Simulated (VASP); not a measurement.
# MgB2C2 in VASP: single point with HSE06

Aim: the single point of MgB2C2 with HSE06.

Everything below comes from runs of VASP 6.6.1. Logs are shortened: lines on timing, memory, paths and dates and some standing lists are left out, and cuts for length are marked.

### 1 The cell of the first run

The cell holds a repeated cell, 80 atoms: a = 8.528 Å, b = 8.528 Å, c = 11.064 Å, α = 90.00°, β = 90.00°, γ = 65.56°.

### 2 Single point, HSE06

The input, POSCAR:

```
MgB2C2
1.0
    4.6171364732      7.1705446614      0.0000000000
   -4.6171364732      7.1705446614      0.0000000000
    0.0000000000      0.0000000000     11.0636916599
Mg B C
16 32 32
Direct
    0.0000000000      0.5000000000      0.1250000000
    0.5000000000      0.0000000000      0.1250000000
    0.0000000000      0.0000000000      0.0000000000
    0.5000000000      0.5000000000      0.0000000000
    0.0000000000      0.5000000000      0.3750000000
    0.5000000000      0.0000000000      0.3750000000
    0.0000000000      0.0000000000      0.2500000000
    0.5000000000      0.5000000000      0.2500000000
    0.0000000000      0.5000000000      0.6250000000
    0.5000000000      0.0000000000      0.6250000000
    0.0000000000      0.0000000000      0.5000000000
    0.5000000000      0.5000000000      0.5000000000
    0.0000000000      0.5000000000      0.8750000000
    0.5000000000      0.0000000000      0.8750000000
    0.0000000000      0.0000000000      0.7500000000
    0.5000000000      0.5000000000      0.7500000000
    0.3048804329      0.4242866075      0.1250000000
    0.8048804329      0.9242866075      0.1250000000
    0.1951195671      0.0757133925      0.1250000000
    0.6951195671      0.5757133925      0.1250000000
    0.4242866075      0.8048804329      0.0000000000
    0.9242866075      0.3048804329      0.0000000000
    0.0757133925      0.6951195671      0.0000000000
    0.5757133925      0.1951195671      0.0000000000
    0.3048804329      0.4242866075      0.3750000000
    0.8048804329      0.9242866075      0.3750000000
    0.1951195671      0.0757133925      0.3750000000
    0.6951195671      0.5757133925      0.3750000000
    0.4242866075      0.8048804329      0.2500000000
    0.9242866075      0.3048804329      0.2500000000
    0.0757133925      0.6951195671      0.2500000000
    0.5757133925      0.1951195671      0.2500000000
    0.3048804329      0.4242866075      0.6250000000
    0.8048804329      0.9242866075      0.6250000000
    0.1951195671      0.0757133925      0.6250000000
    0.6951195671      0.5757133925      0.6250000000
    0.4242866075      0.8048804329      0.5000000000
    0.9242866075      0.3048804329      0.5000000000
    0.0757133925      0.6951195671      0.5000000000
    0.5757133925      0.1951195671      0.5000000000
    0.3048804329      0.4242866075      0.8750000000
    0.8048804329      0.9242866075      0.8750000000
    0.1951195671      0.0757133925      0.8750000000
    0.6951195671      0.5757133925      0.8750000000
    0.4242866075      0.8048804329      0.7500000000
    0.9242866075      0.3048804329      0.7500000000
    0.0757133925      0.6951195671      0.7500000000
    0.5757133925      0.1951195671      0.7500000000
    0.0029667120      0.2146054380      0.1250000000
    0.5029667120      0.7146054380      0.1250000000
    0.4970332880      0.2853945620      0.1250000000
    0.9970332880      0.7853945620      0.1250000000
    0.2146054380      0.5029667120      0.0000000000
    0.7146054380      0.0029667120      0.0000000000
    0.2853945620      0.9970332880      0.0000000000
    0.7853945620      0.4970332880      0.0000000000
    0.0029667120      0.2146054380      0.3750000000
    0.5029667120      0.7146054380      0.3750000000
    0.4970332880      0.2853945620      0.3750000000
    0.9970332880      0.7853945620      0.3750000000
    0.2146054380      0.5029667120      0.2500000000
    0.7146054380      0.0029667120      0.2500000000
    0.2853945620      0.9970332880      0.2500000000
    0.7853945620      0.4970332880      0.2500000000
    0.0029667120      0.2146054380      0.6250000000
    0.5029667120      0.7146054380      0.6250000000
    0.4970332880      0.2853945620      0.6250000000
    0.9970332880      0.7853945620      0.6250000000
    0.2146054380      0.5029667120      0.5000000000
    0.7146054380      0.0029667120      0.5000000000
    0.2853945620      0.9970332880      0.5000000000
    0.7853945620      0.4970332880      0.5000000000
    0.0029667120      0.2146054380      0.8750000000
    0.5029667120      0.7146054380      0.8750000000
    0.4970332880      0.2853945620      0.8750000000
    0.9970332880      0.7853945620      0.8750000000
    0.2146054380      0.5029667120      0.7500000000
    0.7146054380      0.0029667120      0.7500000000
    0.2853945620      0.9970332880      0.7500000000
    0.7853945620      0.4970332880      0.7500000000
```

The input, INCAR.step1:

```
PREC = Accurate
ENCUT = 520
EDIFF = 1E-5
ISMEAR = 0
SIGMA = 0.01
LREAL = Auto
LASPH = True
NELM = 80
ALGO = Normal
ISIF = 2
LWAVE = True
LCHARG = False
NBANDS = 174
GGA = PE
LUSENCCL = False
```

The input, INCAR.step2:

```
PREC = Accurate
ENCUT = 520
EDIFF = 1E-6
ISMEAR = 0
SIGMA = 0.01
LREAL = Auto
LASPH = True
NELM = 80
ALGO = Normal
ISIF = 2
LWAVE = False
LCHARG = False
GGA = PE
LHFCALC = True
HFSCREEN = 0.2079
PRECFOCK = Fast
NBANDS = 174
ISTART = 1
LUSENCCL = False
```

The input, KPOINTS:

```
regular mesh
0
Gamma
  1 1 1
```

Potentials or basis: VASP PAW PBE potentials, release 64 (Mg, B, C).

Command:

```console
> cat potpaw_PBE.64/Mg/POTCAR potpaw_PBE.64/B/POTCAR potpaw_PBE.64/C/POTCAR > POTCAR
> cp INCAR.step1 INCAR
> mpirun -np 1 vasp_gam > vasp.out
> cp INCAR.step2 INCAR
> mpirun -np 1 vasp_gam > vasp.out
```

OUTCAR:

```text
PREC = Accurate
   ENCUT = 520
   EDIFF = 1E-6
   ISMEAR = 0
   LREAL = Auto
   LASPH = True
   NELM = 80
   ISIF = 2
   GGA = PE
   LHFCALC = True
   HFSCREEN = 0.2079
   PRECFOCK = Fast
   ISTART = 1

 ion  position               nearest neighbor table
   1  0.000  0.500  0.125-  53 2.30  56 2.30  61 2.30  64 2.30  17 2.41  20 2.41  49 2.42  52 2.42
                            30 2.45  31 2.45  22 2.45  23 2.45   5 2.77  13 2.77
   2  0.500  0.000  0.125-  54 2.30  55 2.30  62 2.30  63 2.30  18 2.41  19 2.41  50 2.42  51 2.42
                            29 2.45  32 2.45  21 2.45  24 2.45   6 2.77  14 2.77
   3  0.000  0.000  0.000-  49 2.30  52 2.30  73 2.30  76 2.30  22 2.41  23 2.41  54 2.42  55 2.42
                            42 2.45  43 2.45  18 2.45  19 2.45   7 2.77  15 2.77
   4  0.500  0.500  0.000-  50 2.30  51 2.30  74 2.30  75 2.30  21 2.41  24 2.41  53 2.42  56 2.42
                            41 2.45  44 2.45  17 2.45  20 2.45   8 2.77  16 2.77
   5  0.000  0.500  0.375-  61 2.30  64 2.30  69 2.30  72 2.30  25 2.41  28 2.41  57 2.42  60 2.42
                            38 2.45  39 2.45  30 2.45  31 2.45   1 2.77   9 2.77
   6  0.500  0.000  0.375-  62 2.30  63 2.30  70 2.30  71 2.30  26 2.41  27 2.41  58 2.42  59 2.42
                            37 2.45  40 2.45  29 2.45  32 2.45   2 2.77  10 2.77
   7  0.000  0.000  0.250-  49 2.30  52 2.30  57 2.30  60 2.30  30 2.41  31 2.41  62 2.42  63 2.42
                            18 2.45  19 2.45  26 2.45  27 2.45   3 2.77  11 2.77
   8  0.500  0.500  0.250-  50 2.30  51 2.30  58 2.30  59 2.30  29 2.41  32 2.41  61 2.42  64 2.42
                            17 2.45  20 2.45  25 2.45  28 2.45   4 2.77  12 2.77
   9  0.000  0.500  0.625-  69 2.30  72 2.30  77 2.30  80 2.30  33 2.41  36 2.41  65 2.42  68 2.42
[... 77 lines left out ...]
  79  0.285  0.997  0.750-  45 1.58  43 1.59  35 1.59  14 2.30  10 2.30  15 2.42
  80  0.785  0.497  0.750-  46 1.58  44 1.59  36 1.59  13 2.30   9 2.30  16 2.42

  LATTYP: Found a base centered orthorhombic cell.
 ALAT       =     9.2342729464
 B/A-ratio  =     1.5530285282
 C/A-ratio  =     1.1981118301

  Lattice vectors:

 A1 = (   4.6171364732,  -7.1705446614,   0.0000000000)
 A2 = (   4.6171364732,   7.1705446614,   0.0000000000)
 A3 = (   0.0000000000,   0.0000000000,  11.0636916599)

Analysis of symmetry for initial positions (statically):
=====================================================================
 Subroutine PRICEL returns following result:

  LATTYP: Found a simple orthorhombic cell.
 ALAT       =     2.7659229150
 B/A-ratio  =     1.6692932577
 C/A-ratio  =     2.5924600511

  Lattice vectors:

 A1 = (   0.0000000000,   0.0000000000,   2.7659229150)
 A2 = (   4.6171364732,   0.0000000000,   0.0000000000)
 A3 = (   0.0000000000,   7.1705446614,   0.0000000000)

   8 primitive cells build up your supercell.

 Routine SETGRP: Setting up the symmetry group for a
 base centered orthorhombic supercell.

 Subroutine GETGRP returns: Found  8 space group operations
 (whereof  4 operations were pure point group operations)
 out of a pool of  8 trial point group operations.

The static configuration has the point symmetry C_2h.
 The point group associated with its full space group is D_2h.

Analysis of symmetry for dynamics (positions and initial velocities):
=====================================================================
 Subroutine PRICEL returns following result:

  LATTYP: Found a simple orthorhombic cell.
 ALAT       =     2.7659229150
 B/A-ratio  =     1.6692932577
 C/A-ratio  =     2.5924600511

  Lattice vectors:
[... 90 lines left out ...]
   number of dos      NEDOS =    301   number of ions     NIONS =     80
   total plane-waves  NPLWV = 344064
   dimension x,y,z NGX =    64 NGY =   64 NGZ =   84
   dimension x,y,z NGXF=   128 NGYF=  128 NGZF=  168
   ions per type =              16  32  32
   NGX,Y,Z   is equivalent  to a cutoff of  12.48, 12.48, 12.62 a.u.
   NGXF,Y,Z  is equivalent  to a cutoff of  24.95, 24.95, 25.24 a.u.
 SYSTEM =  unknown system
   PREC   = accura    normal or accurate (medium, high low for compatibility)
   ISTART =      1    job   : 0-new  1-cont  2-samecut
   ICHARG =      0    charge: 1-file 2-atom 10-const
   ISPIN  =      1    spin polarized calculation?
   LNONCOLLINEAR =      F non collinear calculations
   LSORBIT =      F    spin-orbit coupling
   LASPH  =      T    aspherical Exc in radial PAW
   ENCUT  =  520.0 eV  38.22 Ry    6.18 a.u.  15.86 15.86 20.57*2*pi/ulx,y,z
   NELM   =     80;   NELMIN=  2; NELMDL=  0     # of ELM steps
   EDIFF  = 0.1E-05   stopping-criterion for ELM
   LREAL  =      T    real-space projection
   EDIFFG = 0.1E-04   stopping-criterion for IOM
   NSW    =      0    number of steps for IOM
   IBRION =     -1    ionic relax: 0-MD 1-quasi-New 2-CG
   NFREE  =      0    steps in history (QN), initial steepest desc. (CG)
   ISIF   =      2    stress and relaxation
   ISYM   =      3    0-nonsym 1-usesym 2-fastsym
   POTIM  = 0.5000    time-step for ionic-motion
   TEBEG  =    0.0;   TEEND  =   0.0 temperature during run
   PSTRESS=    0.0 pullay stress
   NELECT =     256.0000    total number of electrons
   NUPDOWN=      -1.0000    fix difference up-down
   EMIN   =  10.00;   EMAX   =-10.00  energy-range for DOS
   EFERMI =   0.00;   METHOD = LEGACY
   ISMEAR =     0;   SIGMA  =   0.01  broadening in eV -4-tet -1-fermi 0-gaus
   EFERMI_NEDOS =   21; number of points for ismear=-14 and -15
   IALGO  =     38    algorithm
   IMIX   =      1    mixing-type and parameters
     AMIX     =   0.40;   BMIX     =  1.00
     AMIX_MAG =   1.60;   BMIX_MAG =  1.00
  volume/ion in A,a.u.               =       9.16        61.80
  Fermi-wavevector in a.u.,A,eV,Ry     =   1.153108  2.179057 18.091085  1.329657
  Thomas-Fermi vector in A             =   2.289754
   LORBIT       =      0    0 simple, 1 ext, 2 COOP (PROOUT), +10 PAW based schemes
   GGA     = PE    functional components
   LHFCALC =     T    Hartree Fock is set to
   PRECFOCK=fast      Normal, Fast or Accurate (Low or Medium for compatibility)
   ENCUT4O =  -1.0   cutoff for four orbital integrals eV
   NKREDX  =     1    reduce k-point grid by
   NKREDY  =     1    reduce k-point grid by
   NKREDZ  =     1    reduce k-point grid by
   AEXX    =    0.2500 exact exchange contribution
   HFSCREEN=    0.2079 screening length (either q_TF or 0.3 A-1)
   HFSCREENC=   0.2079 screening length for correlation (either q_TF or 0.3 A-1)
   ENCUTFOCK=  -1.0 apply spherical cutoff to Coloumb kernel
   IVDW    =     0    specifies the selected vdW correction
   LEPSILON=     F    determine dielectric tensor
   LRPA    =     F    only Hartree local field effects (RPA)
 non-spin polarized calculation
 Gauss-broadening in eV      SIGMA  =   0.01
  energy-cutoff  :      520.00
  volume of cell :      732.58
 maximum number of plane-waves:      9826
 NGX is ok and might be reduce to    64
  NGX = 32; NGY = 32; NGZ = 42

 number of electron     255.9999998 magnetization

 Free energy of the ion-electron system (eV)
  ---------------------------------------------------
  ext. energy  EPLUGINS =         0.00000000
  ---------------------------------------------------
  free energy    TOTEN  =      -616.82938172 eV

  energy without entropy =     -616.82938172  energy(sigma->0) =     -616.82938172

 E-fermi :   4.1951     XC(G=0):  -8.8404

 val. band max:        4.1377478353   @ k =   0.0000   0.0000   0.0000
 cond. band min:       6.5049945053   @ k =   0.0000   0.0000   0.0000
 fundamental gap:      2.3672466699
 Fermi energy:         4.1951435948

 k-point     1 :       0.0000    0.0000    0.0000
  band No.  band energies     occupation
      1     -12.4834      2.00000
      2     -11.8406      2.00000
      3     -11.4939      2.00000
      4     -11.4939      2.00000
      5     -10.9349      2.00000
      6     -10.9349      2.00000
[... 132 lines left out ...]
    139       8.4356      0.00000
    140       8.4356      0.00000
 [bands above 140 left out]

------------------------ aborting loop because EDIFF is reached ----------------------------------------

  FORCE on cell =-STRESS in cart. coord.  units (eV):
  Direction    XX          YY          ZZ          XY          YZ          ZX
  --------------------------------------------------------------------------------------
  -------------------------------------------------------------------------------------
  Total      -15.6171830      8.5451526    -12.8633928      0.0000000      0.0000000      0.0000000
  in kB      -34.1553206     18.6885449    -28.1326859      0.0000000      0.0000000      0.0000000
  external PRESSURE =     -14.5331538 kB  Pullay stress =       0.0000000 kB

 VOLUME and BASIS-vectors are now :
 -----------------------------------------------------------------------------
  energy-cutoff  :      520.00
  volume of cell :      732.58
      direct lattice vectors                 reciprocal lattice vectors
     4.617136473  7.170544661  0.000000000     0.108292229  0.069729710 -0.000000000
    -4.617136473  7.170544661  0.000000000    -0.108292229  0.069729710  0.000000000
     0.000000000  0.000000000 11.063691660     0.000000000 -0.000000000  0.090385744

 POSITION                                       TOTAL-FORCE (eV/Angst)
 -----------------------------------------------------------------------------------
     -2.30857      3.58527      1.38296        -0.000000      0.000000      0.000000
      2.30857      3.58527      1.38296        -0.000000      0.000000     -0.000000
      0.00000      0.00000      0.00000        -0.000000      0.000000      0.000000
      0.00000      7.17054      0.00000        -0.000000      0.000000     -0.000000
     -2.30857      3.58527      4.14888        -0.000000      0.000000      0.000000
      2.30857      3.58527      4.14888        -0.000000      0.000000     -0.000000
[... 72 lines left out ...]
     -3.28573      9.19571      8.29777         0.000972     -0.011176     -0.000000
      1.33140      9.19571      8.29777         0.000972     -0.011176     -0.000000
 -----------------------------------------------------------------------------------
    total drift:                                0.000102      0.000206     -0.000159

  FREE ENERGIE OF THE ION-ELECTRON SYSTEM (eV)
  ---------------------------------------------------
  free  energy   TOTEN  =      -616.8293817245 eV

  energy  without entropy=     -616.8293817245  energy(sigma->0) =     -616.82938172
```

Run time: 8 min. Hardware: 1 × NVIDIA H100 80GB with 1 thread of AMD EPYC 7R13 (Zen 3), shared host; peak memory 1.6 GiB.

Results:

| Quantity | Value |
| --- | --- |
| Free energy | -616.8294 eV |
| Pressure | -1.5 GPa |
| Largest force | 0.020 eV/Å |
| Band gap on the k mesh | 2.37 eV |

Forces in eV/Å, atoms in the order of the input:
```
Mg   0.000  0.000  0.000
Mg   0.000  0.000  0.000
Mg   0.000  0.000  0.000
Mg   0.000  0.000  0.000
Mg   0.000  0.000  0.000
Mg   0.000  0.000  0.000
Mg   0.000  0.000  0.000
Mg   0.000  0.000  0.000
Mg   0.000  0.000  0.000
Mg   0.000  0.000  0.000
Mg   0.000  0.000  0.000
Mg   0.000  0.000  0.000
Mg   0.000  0.000  0.000
Mg   0.000  0.000  0.000
Mg   0.000  0.000  0.000
Mg   0.000  0.000  0.000
B   -0.007 -0.019  0.000
B   -0.007 -0.019  0.000
B    0.007  0.019  0.000
B    0.007  0.019  0.000
B    0.007 -0.019  0.000
B    0.007 -0.019  0.000
B   -0.007  0.019  0.000
B   -0.007  0.019  0.000
B   -0.007 -0.019  0.000
B   -0.007 -0.019  0.000
B    0.007  0.019  0.000
B    0.007  0.019  0.000
B    0.007 -0.019  0.000
B    0.007 -0.019  0.000
B   -0.007  0.019  0.000
B   -0.007  0.019  0.000
B   -0.007 -0.019  0.000
B   -0.007 -0.019  0.000
B    0.007  0.019  0.000
B    0.007  0.019  0.000
B    0.007 -0.019  0.000
B    0.007 -0.019  0.000
B   -0.007  0.019  0.000
B   -0.007  0.019  0.000
B   -0.007 -0.019  0.000
B   -0.007 -0.019  0.000
B    0.007  0.019  0.000
B    0.007  0.019  0.000
B    0.007 -0.019  0.000
B    0.007 -0.019  0.000
B   -0.007  0.019  0.000
B   -0.007  0.019  0.000
C    0.001  0.011  0.000
C    0.001  0.011  0.000
C   -0.001 -0.011  0.000
C   -0.001 -0.011  0.000
C   -0.001  0.011  0.000
C   -0.001  0.011  0.000
C    0.001 -0.011  0.000
C    0.001 -0.011  0.000
C    0.001  0.011  0.000
C    0.001  0.011  0.000
C   -0.001 -0.011  0.000
C   -0.001 -0.011  0.000
C   -0.001  0.011  0.000
C   -0.001  0.011  0.000
C    0.001 -0.011  0.000
C    0.001 -0.011  0.000
C    0.001  0.011  0.000
C    0.001  0.011  0.000
C   -0.001 -0.011  0.000
C   -0.001 -0.011  0.000
C   -0.001  0.011  0.000
C   -0.001  0.011  0.000
C    0.001 -0.011  0.000
C    0.001 -0.011  0.000
C    0.001  0.011  0.000
C    0.001  0.011  0.000
C   -0.001 -0.011  0.000
C   -0.001 -0.011  0.000
C   -0.001  0.011  0.000
C   -0.001  0.011  0.000
C    0.001 -0.011  0.000
C    0.001 -0.011  0.000
```

Stress tensor (GPa, compression positive):
```
-3.42  0.00  0.00
 0.00  1.87  0.00
 0.00  0.00 -2.81
```

Levels at points of the mesh, in eV from the valence-band top:
```tsv
k point	band 126	band 127	band 128	band 129	band 130	band 131
(0.00, 0.00, 0.00)	-0.51	-0.42	0.00	2.37	2.37	2.56
```

Caveat: the k points lie up to 0.81 Å⁻¹ apart; the PAW data sets were made with another functional, which shifts forces and pressure a little.
